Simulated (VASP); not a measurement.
## AlP: how numerical settings change the zone-centre modes

Aim: test the modes of AlP against the numerical settings. The starting structure is a computed structure from the Materials Project.

Calculated with VASP 6.6.1; Kohn-Sham DFT with plane waves and PAW; LDA.

### Step 1. Set-up

Symmetry: F-43m, No. 216, cubic system. The conventional cell has a = 5.473 Å, b = 5.473 Å, c = 5.473 Å, α = 90.00°, β = 90.00°, γ = 90.00°. P has 4 Al at 2.37 Å nearest. Al has 4 P at 2.37 Å nearest. Farther neighbours are not listed.

Coordinates:

```cif
data_structure
_symmetry_space_group_name_H-M 'F-43m'
_symmetry_Int_Tables_number 216
_cell_length_a 5.4730
_cell_length_b 5.4730
_cell_length_c 5.4730
_cell_angle_alpha 90.000
_cell_angle_beta 90.000
_cell_angle_gamma 90.000
_cell_volume 163.93
loop_
_atom_site_label
_atom_site_type_symbol
_atom_site_symmetry_multiplicity
_atom_site_Wyckoff_symbol
_atom_site_fract_x
_atom_site_fract_y
_atom_site_fract_z
_atom_site_occupancy
P1 P 4 d 0.25000 0.25000 0.75000 1
Al1 Al 4 a 0.00000 0.00000 0.00000 1
```

### Step 2. Reference modes

The cell comes from a relaxation at this level, not shown (40.14 Å³).

Contents of INCAR:

```
SYSTEM = AlP
PREC = Accurate
ENCUT = 450
EDIFF = 1E-08
NELM = 100
ISMEAR = 0
SIGMA = 0.03
LREAL = .FALSE.
ALGO = Normal
GGA = CA
NBANDS = 10
LORBIT = 11
LWAVE = .FALSE.
LCHARG = .FALSE.
KPAR = 8
IBRION = 8
LEPSILON = .TRUE.
LPEAD = .TRUE.
ISIF = 2
```

Contents of POSCAR:

```
AlP
1.0
    0.0000000000      2.7174794121      2.7174794121
    2.7174794121      0.0000000000      2.7174794121
    2.7174794121      2.7174794121      0.0000000000
P Al
1 1
Direct
    0.2500000000      0.2500000000      0.2500000000
    0.0000000000      0.0000000000      0.0000000000
```

Contents of KPOINTS:

```
Automatic mesh
0
Gamma
10 10 10
0 0 0
```

The projector-augmented-wave data sets are P and Al (LDA family, release 64).

The run is started by

```bash
$ mpirun -np 8 vasp_std
```

What it wrote:

```text
[banner, memory and clock lines left out]
running    8 mpi-ranks, on    1 nodes
 distrk:  each k-point on    1 cores,    8 groups
 distr:  one band on    1 cores,    1 groups

 POSCAR found type information on POSCAR P Al
 POSCAR found :  2 types and       2 ions
|                                                                             |
|           W    W    AA    RRRRR   N    N  II  N    N   GGGG   !!!           |
|           W    W   A  A   R    R  NN   N  II  NN   N  G    G  !!!           |
|           W    W  A    A  R    R  N N  N  II  N N  N  G       !!!           |
|           W WW W  AAAAAA  RRRRR   N  N N  II  N  N N  G  GGG   !            |
|           WW  WW  A    A  R   R   N   NN  II  N   NN  G    G                |
|           W    W  A    A  R    R  N    N  II  N    N   GGGG   !!!           |
|                                                                             |
|     For optimal performance we recommend to set                             |
|       NCORE = 2 up to number-of-cores-per-socket                            |
|     NCORE specifies how many cores store one orbital (NPAR=cpu/NCORE).      |
|     This setting can greatly improve the performance of VASP for DFT.       |
|     The default, NCORE=1 might be grossly inefficient on modern             |
|     multi-core architectures or massively parallel machines. Do your        |
|     Unfortunately you need to use the default for GW and RPA                |
|     calculations (for HF NCORE is supported but not extensively tested      |
|     yet).                                                                   |
|                                                                             |

 LDA part: xc-table for (Slater(with rela. corr.)+CA(PZ))
 , standard interpolation
 POSCAR, INCAR and KPOINTS ok, starting setup
 FFT: planning ... GRIDC
 FFT: planning ... GRID_SOFT
 FFT: planning ... GRID
 WAVECAR not read
 entering main loop
       N       E                     dE             d eps       ncg     rms          rms(c)
DAV:   1     0.937011397117E+01    0.93701E+01   -0.29383E+03   948   0.542E+02
DAV:   2    -0.111406754648E+02   -0.20511E+02   -0.19594E+02  1296   0.885E+01
DAV:   3    -0.118455897473E+02   -0.70491E+00   -0.70411E+00  1228   0.168E+01
DAV:   4    -0.118499351088E+02   -0.43454E-02   -0.43451E-02  1170   0.154E+00
DAV:   5    -0.118499884844E+02   -0.53376E-04   -0.53375E-04  1178   0.156E-01    0.470E+00
DAV:   6    -0.114840545879E+02    0.36593E+00   -0.72987E-01  1068   0.336E+00    0.293E+00
DAV:   7    -0.114184210583E+02    0.65634E-01   -0.23239E-01  1172   0.204E+00    0.146E+00
DAV:   8    -0.114133603075E+02    0.50608E-02   -0.17855E-02  1000   0.660E-01    0.187E-01
DAV:   9    -0.114131971932E+02    0.16311E-03   -0.11871E-03  1034   0.185E-01    0.578E-02
DAV:  10    -0.114132104866E+02   -0.13293E-04   -0.41976E-05  1102   0.365E-02    0.177E-02
DAV:  11    -0.114132125754E+02   -0.20888E-05   -0.45477E-06  1130   0.123E-02    0.131E-02
DAV:  12    -0.114132123408E+02    0.23458E-06   -0.15228E-06  1034   0.532E-03    0.233E-03
DAV:  13    -0.114132123326E+02    0.82329E-08   -0.56013E-08  1060   0.137E-03
   1 F= -.11413212E+02 E0= -.11413212E+02  d E =-.114444E-12
 Linear response reoptimize wavefunctions to high precision
DAV:   1    -0.114132123315E+02    0.10670E-08   -0.37073E-09  1036   0.326E-04
DAV:   2    -0.114132123315E+02    0.10743E-10   -0.36177E-11   538   0.454E-05
 Linear response to external field (no local field effect), progress :
  Direction:   1
       N       E                     dE             d eps       ncg     rms          rms(c)
RMM:   1    -0.106813293848E+01   -0.10681E+01   -0.45019E+00   550   0.361E+00
RMM:   2    -0.110620164675E+01   -0.38069E-01   -0.16035E-02   564   0.734E-01
RMM:   3    -0.110639803743E+01   -0.19639E-03   -0.26796E-04   564   0.826E-02
RMM:   4    -0.110640010305E+01   -0.20656E-05   -0.42000E-06   564   0.120E-02
RMM:   5    -0.110640014266E+01   -0.39616E-07   -0.72753E-08   563   0.158E-03
RMM:   6    -0.110640014415E+01   -0.14871E-08   -0.71409E-10   490   0.255E-04
 change of polarisation eV/A/(eV/A) component  1 :     2.213     1.191     0.219
 dielectric tensor                  component  1 :    10.977     5.368     0.989
 Linear response to external field (no local field effect), progress :
  Direction:   2
       N       E                     dE             d eps       ncg     rms          rms(c)
RMM:   1    -0.109154807040E+01   -0.10915E+01   -0.45830E+00   550   0.362E+00
RMM:   2    -0.113032928665E+01   -0.38781E-01   -0.17001E-02   564   0.744E-01
RMM:   3    -0.113053183267E+01   -0.20255E-03   -0.27871E-04   564   0.843E-02
RMM:   4    -0.113053388749E+01   -0.20548E-05   -0.43131E-06   564   0.121E-02
RMM:   5    -0.113053393046E+01   -0.42973E-07   -0.75460E-08   563   0.161E-03
RMM:   6    -0.113053393193E+01   -0.14683E-08   -0.56571E-10   488   0.258E-04
 change of polarisation eV/A/(eV/A) component  2 :     1.191     2.261    -0.258
 dielectric tensor                  component  2 :     5.368    11.194    -1.164
 Linear response to external field (no local field effect), progress :
  Direction:   3
       N       E                     dE             d eps       ncg     rms          rms(c)
RMM:   1    -0.451330228785E+00   -0.45133E+00   -0.16579E+00   530   0.269E+00
[...]
RMM:   2    -0.899774789012E+00   -0.29238E-01   -0.13342E-02  2052   0.668E-01    0.145E+00
RMM:   3    -0.840013016427E+00    0.59762E-01   -0.42404E-02  5237   0.895E-01    0.743E-01
RMM:   4    -0.855354383690E+00   -0.15341E-01   -0.26103E-02  6873   0.736E-01    0.200E-01
RMM:   5    -0.869356341572E+00   -0.14002E-01   -0.10274E-03  5542   0.195E-01    0.502E-02
RMM:   6    -0.869582090987E+00   -0.22575E-03   -0.26054E-05  7010   0.324E-02    0.293E-02
RMM:   7    -0.870023373770E+00   -0.44128E-03   -0.28186E-06  6576   0.993E-03    0.166E-03
RMM:   8    -0.870053526959E+00   -0.30153E-04   -0.22763E-07  6566   0.230E-03    0.395E-04
RMM:   9    -0.870057852251E+00   -0.43253E-05   -0.26345E-08  6827   0.649E-04    0.320E-04
RMM:  10    -0.870058652743E+00   -0.80049E-06    0.91486E-08  6604   0.127E-04    0.107E-04
RMM:  11    -0.870058487827E+00    0.16492E-06    0.57225E-08  5764   0.511E-05    0.747E-06
 change of polarisation eV/A/(eV/A) component  1 :     1.623     0.447     0.271
 dielectric tensor                  component  1 :     8.319     2.016     1.223
 Linear response to external field, progress :
  Direction:   2
       N       E                     dE             d eps       ncg     rms          rms(c)
RMM:   1    -0.870558929991E+00   -0.87056E+00   -0.35832E+00  1947   0.330E+00
RMM:   2    -0.899774935968E+00   -0.29216E-01   -0.13335E-02  2052   0.667E-01    0.145E+00
RMM:   3    -0.840012873127E+00    0.59762E-01   -0.42377E-02  5240   0.895E-01    0.743E-01
RMM:   4    -0.855354153126E+00   -0.15341E-01   -0.26083E-02  6869   0.735E-01    0.200E-01
RMM:   5    -0.869356100983E+00   -0.14002E-01   -0.10270E-03  5538   0.195E-01    0.502E-02
RMM:   6    -0.869582210172E+00   -0.22611E-03   -0.25933E-05  7014   0.324E-02    0.293E-02
RMM:   7    -0.870023666753E+00   -0.44146E-03   -0.28036E-06  6573   0.993E-03    0.166E-03
RMM:   8    -0.870053798137E+00   -0.30131E-04   -0.22839E-07  6560   0.230E-03    0.395E-04
RMM:   9    -0.870058109751E+00   -0.43116E-05   -0.43051E-08  6810   0.648E-04    0.320E-04
RMM:  10    -0.870058916546E+00   -0.80679E-06    0.15776E-09  6607   0.127E-04    0.106E-04
RMM:  11    -0.870058751552E+00    0.16499E-06    0.31139E-08  5750   0.504E-05    0.775E-06
 change of polarisation eV/A/(eV/A) component  2 :     0.381     1.623     0.281
 dielectric tensor                  component  2 :     1.716     8.319     1.265
 Linear response to external field, progress :
  Direction:   3
       N       E                     dE             d eps       ncg     rms          rms(c)
RMM:   1    -0.870538908768E+00   -0.87054E+00   -0.35830E+00  1945   0.330E+00
RMM:   2    -0.899774760610E+00   -0.29236E-01   -0.13341E-02  2052   0.668E-01    0.145E+00
RMM:   3    -0.840012823961E+00    0.59762E-01   -0.42374E-02  5237   0.895E-01    0.743E-01
RMM:   4    -0.855354160852E+00   -0.15341E-01   -0.26082E-02  6868   0.735E-01    0.200E-01
RMM:   5    -0.869355869829E+00   -0.14002E-01   -0.10269E-03  5543   0.195E-01    0.502E-02
RMM:   6    -0.869582302495E+00   -0.22643E-03   -0.25957E-05  7013   0.324E-02    0.293E-02
RMM:   7    -0.870023701183E+00   -0.44140E-03   -0.28003E-06  6575   0.993E-03    0.166E-03
RMM:   8    -0.870053801898E+00   -0.30101E-04   -0.22052E-07  6570   0.230E-03    0.395E-04
RMM:   9    -0.870058113864E+00   -0.43120E-05   -0.90066E-09  6823   0.649E-04    0.320E-04
RMM:  10    -0.870058920331E+00   -0.80647E-06    0.18792E-07  6606   0.127E-04    0.106E-04
RMM:  11    -0.870058754272E+00    0.16606E-06    0.22246E-08  5757   0.509E-05    0.778E-06
 change of polarisation eV/A/(eV/A) component  3 :     0.313     0.405     1.623
 dielectric tensor                  component  3 :     1.413     1.828     8.319
 Linear response DOF=           2
 Linear response progress:
  Degree of freedom:   1/  2
       N       E                     dE             d eps       ncg     rms          rms(c)
RMM:   1    -0.501400603075E-01   -0.50140E-01    0.39698E-02  7971   0.148E+00
RMM:   2    -0.489866744184E-01    0.11534E-02   -0.78254E-04  5308   0.214E-01    0.115E-01
RMM:   3    -0.492656271430E-01   -0.27895E-03   -0.11118E-04  5464   0.586E-02    0.610E-02
RMM:   4    -0.497214348221E-01   -0.45581E-03   -0.85121E-05  5458   0.446E-02    0.141E-02
RMM:   5    -0.497154348298E-01    0.60000E-05   -0.77399E-07  5682   0.136E-02    0.603E-03
RMM:   6    -0.497165966311E-01   -0.11618E-05    0.32828E-07  5853   0.184E-03    0.523E-03
RMM:   7    -0.497201825877E-01   -0.35860E-05    0.20615E-08  5697   0.108E-03    0.809E-04
RMM:   8    -0.497193796616E-01    0.80293E-06    0.73427E-08  5912   0.204E-04    0.142E-04
RMM:   9    -0.497190773229E-01    0.30234E-06    0.38391E-08  5784   0.724E-05    0.155E-05
RMM:  10    -0.497191011730E-01   -0.23850E-07    0.20711E-08  6145   0.146E-05    0.101E-05
RMM:  11    -0.497191232403E-01   -0.22067E-07    0.23614E-08  5894   0.701E-06    0.133E-06
RMM:  12    -0.497191179582E-01    0.52821E-08    0.51850E-08  4321   0.424E-06    0.321E-07
 first order change of Fermi-energy   0.21276E-03
 force on displaced ion       1 direction 1 : -10.286  -0.000  -0.000
 Born effective charge ion    1 direction 1 :  -2.214   0.000   0.000
 Linear response progress:
  Degree of freedom:   2/  2
       N       E                     dE             d eps       ncg     rms          rms(c)
RMM:   1    -0.709324937011E-02   -0.70932E-02   -0.60917E-04  8088   0.570E-01
RMM:   2    -0.593258814125E-02    0.11607E-02   -0.41963E-04  5326   0.134E-01    0.685E-02
RMM:   3    -0.587073576507E-02    0.61852E-04   -0.17025E-05  5623   0.293E-02    0.403E-02
RMM:   4    -0.586582197913E-02    0.49138E-05   -0.88285E-06  5449   0.268E-02    0.614E-03
RMM:   5    -0.585779638713E-02    0.80256E-05   -0.26346E-06  5714   0.626E-03    0.914E-04
RMM:   6    -0.585576653170E-02    0.20299E-05    0.36325E-07  5798   0.106E-03    0.401E-04
RMM:   7    -0.585426393235E-02    0.15026E-05    0.47428E-07  5810   0.379E-04    0.759E-05
RMM:   8    -0.585431018565E-02   -0.46253E-07   -0.35957E-08  5882   0.737E-05    0.295E-05
RMM:   9    -0.585429748865E-02    0.12697E-07    0.27219E-08  5966   0.241E-05    0.288E-06
RMM:  10    -0.585429567093E-02    0.18177E-08    0.13821E-08  6074   0.538E-06    0.144E-06
 first order change of Fermi-energy   0.16276E-04
 force on displaced ion       2 direction 1 : -10.284   0.000   0.000
 Born effective charge ion    2 direction 1 :   2.212   0.000   0.000
 Born effective charges drift removed
 Linear response finished
```

It took 27 s on 8 MPI ranks of Intel Xeon 6975P-C (Granite Rapids), shared host; peak memory 2.7 GiB; 3.4 min of CPU time.

Lines that name or quote the potential files are left out of all logs, and their timing lines are given in words.

From OUTCAR (step 2):

```text
ion  position               nearest neighbor table
   1  0.250  0.250  0.250-   2 2.35   2 2.35   2 2.35   2 2.35
   2  0.000  0.000  0.000-   1 2.35   1 2.35   1 2.35   1 2.35

  LATTYP: Found a face centered cubic cell.
 ALAT       =     5.4349588242

 Subroutine GETGRP returns: Found 24 space group operations
 (whereof 24 operations were pure point group operations)

The static configuration has the point symmetry T_d .

 Found     47 irreducible k-points:

   k-points           NKPTS =     47   k-points in BZ     NKDIM =     47   number of bands    NBANDS=     10

   dimension x,y,z NGX =    28 NGY =   28 NGZ =   28
   dimension x,y,z NGXF=    56 NGYF=   56 NGZF=   56

   ENCUT  =  450.0 eV  33.07 Ry    5.75 a.u.   6.65  6.65  6.65*2*pi/ulx,y,z

   NELECT =       8.0000    total number of electrons

 k-points in reciprocal lattice and weights: Automatic mesh
   0.00000000  0.00000000  0.00000000       0.001
   0.10000000  0.00000000  0.00000000       0.008
   0.20000000  0.00000000  0.00000000       0.008
   0.30000000  0.00000000  0.00000000       0.008
   0.40000000  0.00000000  0.00000000       0.008
   0.50000000  0.00000000  0.00000000       0.004
   0.10000000  0.10000000  0.00000000       0.006
   0.20000000  0.10000000  0.00000000       0.024
   0.30000000  0.10000000  0.00000000       0.024
[...]
-0.30000000  0.40000000  0.20000000       0.024
  -0.30000000  0.50000000  0.20000000       0.012

 average (electrostatic) potential at core
       1 -83.6273       2 -73.1273

  Total       -0.0007886     -0.0007886     -0.0007886      0.0000000      0.0000000      0.0000000
  in kB       -0.0314816     -0.0314816     -0.0314816      0.0000000      0.0000000      0.0000000
  external PRESSURE =      -0.0314816 kB  Pullay stress =       0.0000000 kB

  energy-cutoff  :      450.00
  volume of cell :       40.14
      direct lattice vectors                 reciprocal lattice vectors
     0.000000000  2.717479412  2.717479412    -0.183994034  0.183994034  0.183994034
     2.717479412  0.000000000  2.717479412     0.183994034 -0.183994034  0.183994034
     2.717479412  2.717479412  0.000000000     0.183994034  0.183994034 -0.183994034

 POSITION                                       TOTAL-FORCE (eV/Angst)
 -----------------------------------------------------------------------------------
      1.35874      1.35874      1.35874         0.000000     -0.000000      0.000000
      0.00000      0.00000      0.00000        -0.000000      0.000000     -0.000000
 -----------------------------------------------------------------------------------
    total drift:                               -0.000000     -0.000000      0.000000

 MACROSCOPIC STATIC DIELECTRIC TENSOR (including local field effects in DFT)
 ------------------------------------------------------
           8.319495     0.000000     0.000000
           0.000000     8.319495     0.000000
           0.000000    -0.000000     8.319495
 ------------------------------------------------------

 PIEZOELECTRIC TENSOR (including local field effects)  for field in x, y, z        (C/m^2)
          XX          YY          ZZ          XY          YZ          ZX
  --------------------------------------------------------------------------------
  x     0.00000     0.00000     0.00000     0.00000    -0.67669    -0.00000
  y     0.00000    -0.00000    -0.00000     0.00000     0.00000    -0.67669
  z     0.00000     0.00000    -0.00000    -0.67669     0.00000     0.00000

 BORN EFFECTIVE CHARGES (including local field effects) (in |e|, cummulative output)
 ---------------------------------------------------------------------------------
 ion    1
    1    -2.21201     0.00000     0.00000
    2    -0.00000    -2.21201     0.00000
    3    -0.00000     0.00000    -2.21201
 ion    2
    1     2.21201     0.00000    -0.00000
    2     0.00000     2.21201    -0.00000
    3     0.00000    -0.00000     2.21201

 Eigenvectors and eigenvalues of the dynamical matrix
 ----------------------------------------------------

   1 f  =   13.203029 THz    82.957079 2PiTHz  440.405649 cm-1    54.603317 meV
             X         Y         Z           dx          dy          dz
      1.358740  1.358740  1.358740     0.682352   -0.000000   -0.000000
      0.000000  0.000000  0.000000    -0.731024   -0.000000    0.000000

   2 f  =   13.203029 THz    82.957079 2PiTHz  440.405649 cm-1    54.603317 meV
             X         Y         Z           dx          dy          dz
      1.358740  1.358740  1.358740     0.000000    0.682352    0.000000
      0.000000  0.000000  0.000000     0.000000   -0.731024    0.000000

   3 f  =   13.203029 THz    82.957079 2PiTHz  440.405649 cm-1    54.603317 meV
             X         Y         Z           dx          dy          dz
      1.358740  1.358740  1.358740     0.000000    0.000000   -0.682352
      0.000000  0.000000  0.000000     0.000000    0.000000    0.731024

   4 f/i=    0.000709 THz     0.004456 2PiTHz    0.023657 cm-1     0.002933 meV
             X         Y         Z           dx          dy          dz
      1.358740  1.358740  1.358740    -0.370918   -0.508814    0.371381
      0.000000  0.000000  0.000000    -0.346222   -0.474937    0.346654

   5 f/i=    0.000709 THz     0.004456 2PiTHz    0.023657 cm-1     0.002933 meV
             X         Y         Z           dx          dy          dz
      1.358740  1.358740  1.358740    -0.623557    0.235405   -0.300260
      0.000000  0.000000  0.000000    -0.582041    0.219732   -0.280269

   6 f/i=    0.000709 THz     0.004456 2PiTHz    0.023657 cm-1     0.002933 meV
             X         Y         Z           dx          dy          dz
      1.358740  1.358740  1.358740    -0.089398    0.469136    0.553458
      0.000000  0.000000  0.000000    -0.083446    0.437901    0.516609

 MACROSCOPIC STATIC DIELECTRIC TENSOR IONIC CONTRIBUTION
 ------------------------------------------------------
           2.144860     0.000000     0.000000
           0.000000     2.144860    -0.000000
           0.000000    -0.000000     2.144860
 ------------------------------------------------------

 ELASTIC MODULI CONTR FROM IONIC RELAXATION (kBar)
 Direction    XX          YY          ZZ          XY          YZ          ZX
 --------------------------------------------------------------------------------
 XX          -0.0000      0.0000     -0.0000     -0.0000      0.0000     -0.0000
 YY           0.0000     -0.0000     -0.0000     -0.0000     -0.0000      0.0000
 ZZ          -0.0000     -0.0000     -0.0000      0.0000     -0.0000     -0.0000
 XY          -0.0000     -0.0000      0.0000   -275.9376      0.0000      0.0000
 YZ           0.0000     -0.0000     -0.0000      0.0000   -275.9376      0.0000
 ZX          -0.0000      0.0000     -0.0000      0.0000      0.0000   -275.9376
 --------------------------------------------------------------------------------

 PIEZOELECTRIC TENSOR IONIC CONTR  for field in x, y, z        (C/m^2)
          XX          YY          ZZ          XY          YZ          ZX
  --------------------------------------------------------------------------------
  x    -0.00000     0.00000     0.00000    -0.00000     0.72390     0.00000
  y     0.00000    -0.00000     0.00000    -0.00000     0.00000     0.72390
  z     0.00000     0.00000    -0.00000     0.72390     0.00000    -0.00000
```

Energies printed during the response cycles are not total energies of the cell.

Reference: the zone-centre mode is T2 440.4 cm⁻¹.

(Continued in part 2 of 2.)

[Lines on the potential files, build, host, timing and source positions are cut from VASP's logs without a mark.]

[Logs are printed without paths, hosts, clocks, repeated set-up lines and the standing remarks that a program may print on its own settings, such as how far it seeks lower states.]

[Hosts, paths, dates, database ids (printed as entryN), source tags and the programs' standing remarks are cut or masked in the printed files.]
